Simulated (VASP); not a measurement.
# AgPt3 (Pm-3m) in VASP: notebook

Runs on AgPt3. Level: r2SCAN. Tasks: relaxation of cell and atoms, relaxation of the atoms.

Everything below comes from runs of VASP 6.6.1. Logs are shortened: lines on timing, memory, paths and dates and some standing lists are left out, and cuts for length are marked.

## Step 1: The cell of the first run

It takes space group Pm-3m (No. 221, cubic). Conventional cell: a = 3.900 Å, b = 3.900 Å, c = 3.900 Å, α = 90.00°, β = 90.00°, γ = 90.00°. Within 3.6 Å of Ag (site symmetry m-3m) lie 12 Pt at 2.76 Å. Within 3.6 Å of Pt (site symmetry 4/mmm) lie 4 Ag at 2.76 Å and 8 Pt at 2.76 Å.

## Step 2: Relaxation of cell and atoms, r2SCAN

POSCAR

```
AgPt3
1.0
    3.9000000000      0.0000000000      0.0000000000
    0.0000000000      3.9000000000      0.0000000000
    0.0000000000      0.0000000000      3.9000000000
Ag Pt
1 3
Direct
    0.0000000000      0.0000000000      0.0000000000
    0.0000000000      0.5000000000      0.5000000000
    0.5000000000      0.0000000000      0.5000000000
    0.5000000000      0.5000000000      0.0000000000
```

INCAR.step1

```
ALGO     = Normal         # electronic algorithm
EDIFF    = 1E-4           # SCF threshold, eV
ENCUT    = 600            # plane-wave cutoff, eV
GGA      = PE             # functional
ISMEAR   = -1             # smearing method
LASPH    = True           # aspherical terms in the spheres
LCHARG   = False          # write CHGCAR
LREAL    = False          # projectors in reciprocal space
LWAVE    = True           # write WAVECAR
NELM     = 80             # most SCF steps
PREC     = Accurate       # precision mode
SIGMA    = 0.1            # smearing width, eV
```

INCAR.step2

```
ALGO     = Normal         # electronic algorithm
EDIFF    = 1E-6           # SCF threshold, eV
EDIFFG   = -0.01          # ionic threshold
ENCUT    = 600            # plane-wave cutoff, eV
IBRION   = 2              # ionic algorithm
ISIF     = 3              # what is computed and relaxed
ISMEAR   = -1             # smearing method
ISTART   = 1            
LASPH    = True           # aspherical terms in the spheres
LCHARG   = False          # write CHGCAR
LMIXTAU  = True         
LREAL    = False          # projectors in reciprocal space
LWAVE    = False          # write WAVECAR
METAGGA  = R2SCAN         # meta-GGA
NELM     = 80             # most SCF steps
NSW      = 80             # ionic steps
PREC     = Accurate       # precision mode
SIGMA    = 0.1            # smearing width, eV
```

KPOINTS

```
k-points
0
Gamma
  8 8 8
```

Potentials or basis: VASP PAW PBE potentials, release 64 (Ag, Pt).

The run is started by

```
$ cat potpaw_PBE.64/Ag/POTCAR potpaw_PBE.64/Pt/POTCAR > POTCAR
$ cp INCAR.step1 INCAR
$ mpirun -np 1 vasp_std > vasp.out
$ cp INCAR.step2 INCAR
$ mpirun -np 1 vasp_std > vasp.out
```

OUTCAR:

```text
EDIFF = 1E-6
   EDIFFG = -0.01
   ENCUT = 600
   IBRION = 2
   ISIF = 3
   ISMEAR = -1
   ISTART = 1
   LASPH = True
   LREAL = False
   METAGGA = R2SCAN
   NELM = 80
   NSW = 80
   PREC = Accurate

 ion  position               nearest neighbor table
   1  0.000  0.000  0.000-   2 2.76   3 2.76   4 2.76   2 2.76   3 2.76   2 2.76   4 2.76   2 2.76
                             3 2.76   4 2.76   3 2.76   4 2.76
   2  0.000  0.500  0.500-   1 2.76   3 2.76   4 2.76   1 2.76   4 2.76   1 2.76   3 2.76   1 2.76
                             3 2.76   4 2.76   4 2.76   3 2.76
   3  0.500  0.000  0.500-   1 2.76   2 2.76   4 2.76   1 2.76   4 2.76   2 2.76   4 2.76   4 2.76
                             1 2.76   2 2.76   1 2.76   2 2.76
   4  0.500  0.500  0.000-   1 2.76   2 2.76   3 2.76   2 2.76   3 2.76   1 2.76   3 2.76   3 2.76
                             1 2.76   2 2.76   2 2.76   1 2.76

  LATTYP: Found a simple cubic cell.
 ALAT       =     3.9000000000

  Lattice vectors:

 A1 = (   3.9000000000,   0.0000000000,   0.0000000000)
 A2 = (   0.0000000000,   3.9000000000,   0.0000000000)
 A3 = (   0.0000000000,   0.0000000000,   3.9000000000)

Analysis of symmetry for initial positions (statically):
=====================================================================
 Subroutine PRICEL returns:
 Original cell was already a primitive cell.

 Routine SETGRP: Setting up the symmetry group for a
 simple cubic supercell.

 Subroutine GETGRP returns: Found 48 space group operations
 (whereof 48 operations were pure point group operations)
 out of a pool of 48 trial point group operations.

The static configuration has the point symmetry O_h .

Analysis of symmetry for dynamics (positions and initial velocities):
=====================================================================
 Subroutine PRICEL returns:
 Original cell was already a primitive cell.

 Routine SETGRP: Setting up the symmetry group for a
 simple cubic supercell.

 Subroutine GETGRP returns: Found 48 space group operations
 (whereof 48 operations were pure point group operations)
 out of a pool of 48 trial point group operations.

The dynamic configuration has the point symmetry O_h .

 Subroutine INISYM returns: Found 48 space group operations
 (whereof 48 operations are pure point group operations),
 and found     1 'primitive' translations

----------------------------------------------------------------------------------------

                                     Primitive cell

  volume of cell :      59.3190

  direct lattice vectors                    reciprocal lattice vectors
     3.900000000  0.000000000  0.000000000     0.256410256  0.000000000  0.000000000
     0.000000000  3.900000000  0.000000000     0.000000000  0.256410256  0.000000000
     0.000000000  0.000000000  3.900000000     0.000000000  0.000000000  0.256410256

  length of vectors
     3.900000000  3.900000000  3.900000000     0.256410256  0.256410256  0.256410256

  position of ions in fractional coordinates (direct lattice)
     0.000000000  0.000000000  0.000000000
     0.000000000  0.500000000  0.500000000
     0.500000000  0.000000000  0.500000000
     0.500000000  0.500000000  0.000000000

  ion indices of the primitive-cell ions
   primitive index   ion index
                 1           1
                 2           2
                 3           3
                 4           4

----------------------------------------------------------------------------------------

 KPOINTS: k-points

Automatic generation of k-mesh.
 Grid dimensions read from file:
 generate k-points for:    8    8    8

 Generating k-lattice:

  Cartesian coordinates                     Fractional coordinates (reciprocal lattice)
     0.032051282  0.000000000  0.000000000     0.125000000  0.000000000  0.000000000
     0.000000000  0.032051282  0.000000000     0.000000000  0.125000000  0.000000000
     0.000000000  0.000000000  0.032051282     0.000000000  0.000000000  0.125000000

  Length of vectors
     0.032051282  0.032051282  0.032051282

  Shift w.r.t. Gamma in fractional coordinates (k-lattice)
     0.000000000  0.000000000  0.000000000

 Subroutine IBZKPT returns following result:
 ===========================================

 Found     35 irreducible k-points:

 Following reciprocal coordinates:
            Coordinates               Weight
  0.000000  0.000000  0.000000      1.000000
  0.125000  0.000000  0.000000      6.000000
  0.250000  0.000000  0.000000      6.000000
  0.375000  0.000000  0.000000      6.000000
  0.500000  0.000000  0.000000      3.000000
  0.125000  0.125000  0.000000     12.000000
[... 16 lines left out ...]
  0.375000  0.375000  0.125000     24.000000
  0.500000  0.375000  0.125000     24.000000
 [... further k-points ...]
   k-points           NKPTS =     35   k-points in BZ     NKDIM =     35   number of bands    NBANDS=     24
   number of dos      NEDOS =    301   number of ions     NIONS =      4
   total plane-waves  NPLWV =  32768
   dimension x,y,z NGX =    32 NGY =   32 NGZ =   32
   dimension x,y,z NGXF=    64 NGYF=   64 NGZF=   64
   ions per type =               1   3
   NGX,Y,Z   is equivalent  to a cutoff of  13.64, 13.64, 13.64 a.u.
   NGXF,Y,Z  is equivalent  to a cutoff of  27.28, 27.28, 27.28 a.u.
 SYSTEM =  unknown system
   PREC   = accura    normal or accurate (medium, high low for compatibility)
   ISTART =      1    job   : 0-new  1-cont  2-samecut
   ICHARG =      0    charge: 1-file 2-atom 10-const
   ISPIN  =      1    spin polarized calculation?
   LNONCOLLINEAR =      F non collinear calculations
   LSORBIT =      F    spin-orbit coupling
   LASPH  =      T    aspherical Exc in radial PAW
   ENCUT  =  600.0 eV  44.10 Ry    6.64 a.u.   7.79  7.79  7.79*2*pi/ulx,y,z
   NELM   =     80;   NELMIN=  2; NELMDL=  0     # of ELM steps
   EDIFF  = 0.1E-05   stopping-criterion for ELM
   LREAL  =      F    real-space projection
   EDIFFG = -.1E-01   stopping-criterion for IOM
   NSW    =     80    number of steps for IOM
   IBRION =      2    ionic relax: 0-MD 1-quasi-New 2-CG
   NFREE  =      1    steps in history (QN), initial steepest desc. (CG)
   ISIF   =      3    stress and relaxation
   ISYM   =      2    0-nonsym 1-usesym 2-fastsym
   POTIM  = 0.5000    time-step for ionic-motion
   TEBEG  =    0.0;   TEEND  =   0.0 temperature during run
   PSTRESS=    0.0 pullay stress
   NELECT =      41.0000    total number of electrons
   NUPDOWN=      -1.0000    fix difference up-down
   EMIN   =  10.00;   EMAX   =-10.00  energy-range for DOS
   EFERMI =   0.00;   METHOD = LEGACY
   ISMEAR =    -1;   SIGMA  =   0.10  broadening in eV -4-tet -1-fermi 0-gaus
   EFERMI_NEDOS =   21; number of points for ismear=-14 and -15
   IALGO  =     38    algorithm
   IMIX   =      4    mixing-type and parameters
     AMIX     =   0.40;   BMIX     =  1.00
     AMIX_MAG =   1.60;   BMIX_MAG =  1.00
  volume/ion in A,a.u.               =      14.83       100.08
  Fermi-wavevector in a.u.,A,eV,Ry     =   1.447454  2.735292 28.505890  2.095124
  Thomas-Fermi vector in A             =   2.565407
   LORBIT       =      0    0 simple, 1 ext, 2 COOP (PROOUT), +10 PAW based schemes
   METAGGA = R2SCAN    functional components
   LHFCALC =     F    Hartree Fock is set to
   AEXX    =    0.0000 exact exchange contribution
   IVDW    =     0    specifies the selected vdW correction
   LEPSILON=     F    determine dielectric tensor
   LRPA    =     F    only Hartree local field effects (RPA)
 conjugate gradient relaxation of ions
 non-spin polarized calculation
  energy-cutoff  :      600.00
  volume of cell :       59.32
 maximum number of plane-waves:      2000
 NGX is ok and might be reduce to    32
   NGX = 15   NGY = 15   NGZ = 15

--------------------------------------- Ionic step        1  -------------------------------------------

 number of electron      40.9999997 magnetization

 Free energy of the ion-electron system (eV)
  ---------------------------------------------------
  ext. energy  EPLUGINS =         0.00000000
  ---------------------------------------------------
  free energy    TOTEN  =      -175.76066592 eV

  energy without entropy =     -175.67119677  energy(sigma->0) =     -175.71593135

 E-fermi :  10.8270     XC(G=0): -14.5342

 val. band max:       10.7787686948   @ k =   0.1250   0.1250   0.0000
 cond. band min:      10.8552147611   @ k =   0.5000   0.3750   0.3750
 fundamental gap:      0.0764460664
 Fermi energy:        10.8270092012

 k-point     1 :       0.0000    0.0000    0.0000
  band No.  band energies     occupation
      1       0.7987      2.00000
      2       3.5355      2.00000
      3       3.5355      2.00000
      4       3.7151      2.00000
      5       3.9375      2.00000
      6       3.9375      2.00000
[... 16 lines left out ...]
     23      12.9900      0.00000
     24      12.9900      0.00000

 k-point     2 :       0.1250    0.0000    0.0000
  band No.  band energies     occupation
      1       1.0124      2.00000
      2       3.6346      2.00000
      3       3.6774      2.00000
      4       3.8542      2.00000
      5       4.0195      2.00000
      6       4.0641      2.00000
[... 701 lines left out ...]
 VOLUME and BASIS-vectors are now :
 -----------------------------------------------------------------------------
  energy-cutoff  :      600.00
  volume of cell :       62.83
      direct lattice vectors                 reciprocal lattice vectors
     3.975380191  0.000000000  0.000000000     0.251548268 -0.000000000  0.000000000
     0.000000000  3.975380191  0.000000000    -0.000000000  0.251548268 -0.000000000
    -0.000000000  0.000000000  3.975380191    -0.000000000 -0.000000000  0.251548268

 POSITION                                       TOTAL-FORCE (eV/Angst)
 -----------------------------------------------------------------------------------
      0.00000      0.00000      0.00000         0.000000     -0.000000      0.000000
     -0.00000      1.98769      1.98769        -0.000000      0.000000      0.000000
      1.98769      0.00000      1.98769         0.000000      0.000000      0.000000
      1.98769      1.98769      0.00000         0.000000     -0.000000      0.000000
 -----------------------------------------------------------------------------------
    total drift:                                0.000000     -0.000000     -0.000000

  FREE ENERGIE OF THE ION-ELECTRON SYSTEM (eV)
  ---------------------------------------------------
  free  energy   TOTEN  =      -175.8989871721 eV

  energy  without entropy=     -175.8002725121  energy(sigma->0) =     -175.84962984

--------------------------------------- Ionic step        4  -------------------------------------------

 number of electron      41.0000008 magnetization

 Free energy of the ion-electron system (eV)
  ---------------------------------------------------
  ext. energy  EPLUGINS =         0.00000000
  ---------------------------------------------------
  free energy    TOTEN  =      -175.89929555 eV

  energy without entropy =     -175.80095076  energy(sigma->0) =     -175.85012316

 E-fermi :   9.8330     XC(G=0): -14.1375

 val. band max:        9.7856631540   @ k =   0.1250   0.1250   0.0000
 cond. band min:       9.8532023901   @ k =   0.5000   0.5000   0.5000
 fundamental gap:      0.0675392362
 Fermi energy:         9.8329611463

 k-point     1 :       0.0000    0.0000    0.0000
  band No.  band energies     occupation
      1       0.3956      2.00000
      2       3.1045      2.00000
      3       3.1045      2.00000
      4       3.3123      2.00000
      5       3.4820      2.00000
      6       3.4820      2.00000
[... 16 lines left out ...]
     23      12.0855      0.00000
     24      12.0855      0.00000

 k-point     2 :       0.1250    0.0000    0.0000
  band No.  band energies     occupation
      1       0.5983      2.00000
      2       3.1950      2.00000
      3       3.2351      2.00000
      4       3.4407      2.00000
      5       3.5573      2.00000
      6       3.5972      2.00000
[... 625 lines left out ...]
 VOLUME and BASIS-vectors are now :
 -----------------------------------------------------------------------------
  energy-cutoff  :      600.00
  volume of cell :       62.67
      direct lattice vectors                 reciprocal lattice vectors
     3.972191395  0.000000000  0.000000000     0.251750205 -0.000000000  0.000000000
     0.000000000  3.972191395  0.000000000    -0.000000000  0.251750205 -0.000000000
    -0.000000000  0.000000000  3.972191395    -0.000000000 -0.000000000  0.251750205

 POSITION                                       TOTAL-FORCE (eV/Angst)
 -----------------------------------------------------------------------------------
      0.00000      0.00000      0.00000         0.000000     -0.000000      0.000000
     -0.00000      1.98610      1.98610        -0.000000      0.000000      0.000000
      1.98610      0.00000      1.98610        -0.000000      0.000000      0.000000
      1.98610      1.98610      0.00000         0.000000     -0.000000      0.000000
 -----------------------------------------------------------------------------------
    total drift:                                0.000000     -0.000000     -0.000000

  FREE ENERGIE OF THE ION-ELECTRON SYSTEM (eV)
  ---------------------------------------------------
  free  energy   TOTEN  =      -175.8992955544 eV

  energy  without entropy=     -175.8009507633  energy(sigma->0) =     -175.85012316

 reached required accuracy - stopping structural energy minimisation
```

It took 3.3 min on 1 thread of Intel Xeon 6975P-C (Granite Rapids), shared host; peak memory 0.24 GiB.

Results:

```yaml
Free_energy: -175.8993 eV
Relaxed_volume: 15.67 Å³/atom
Relaxed_cell: a = 3.972 Å, b = 3.972 Å, c = 3.972 Å, α = 90.00°, β = 90.00°, γ = 90.00°
Space_group_after_relaxing_to_0.1_Å: Pm-3m (No. 221)
Energy_gained_by_relaxing: 34.7 meV/atom
Ionic_steps: 4
Pressure_after_relaxing: 0.0 GPa
Band_gap_on_the_k_mesh: zero (an odd number of electrons rules out a gap without spin polarisation)
```

Step by step:
```csv
step,energy change (eV),largest force (eV/Å),pressure (GPa),volume (Å³)
1,0.0000,0.0000,14.15,59.32
2,0.4818,0.0000,-19.94,71.29
3,-0.1383,0.0000,-0.59,62.83
4,-0.1386,0.0000,-0.02,62.67
```

Final structure:
```
Ag Pt
1.0
     3.97219    0.00000    0.00000
     0.00000    3.97219    0.00000
     0.00000    0.00000    3.97219
Ag Pt
1 3
Direct
  0.00000 0.00000 0.00000
  0.00000 0.50000 0.50000
  0.50000 0.00000 0.50000
  0.50000 0.50000 0.00000
```

Levels at points of the mesh, in eV from the Fermi level:
```
           k point  band 18  band 19  band 20  band 21  band 22  band 23
(0.00, 0.00, 0.00)     0.23     0.72     0.72     0.72     2.25     2.25
(0.50, 0.00, 0.00)    -1.80    -1.70    -0.79    -0.67     0.73     7.57
(0.50, 0.50, 0.00)    -2.26    -1.44    -1.36     0.36     1.62     2.12
(0.50, 0.50, 0.50)     0.02     0.09     0.09     0.09     0.28     0.28
```

Caveat: the highest band is partly filled, so the run has too few bands; the PAW data sets were made with another functional, which shifts forces and pressure a little; spin-orbit coupling is left out, which moves the levels of the heavy elements.

(Continued in part 2 of 2.)

The gap in the log of VASP goes by the Fermi energy; the results here count the filled bands.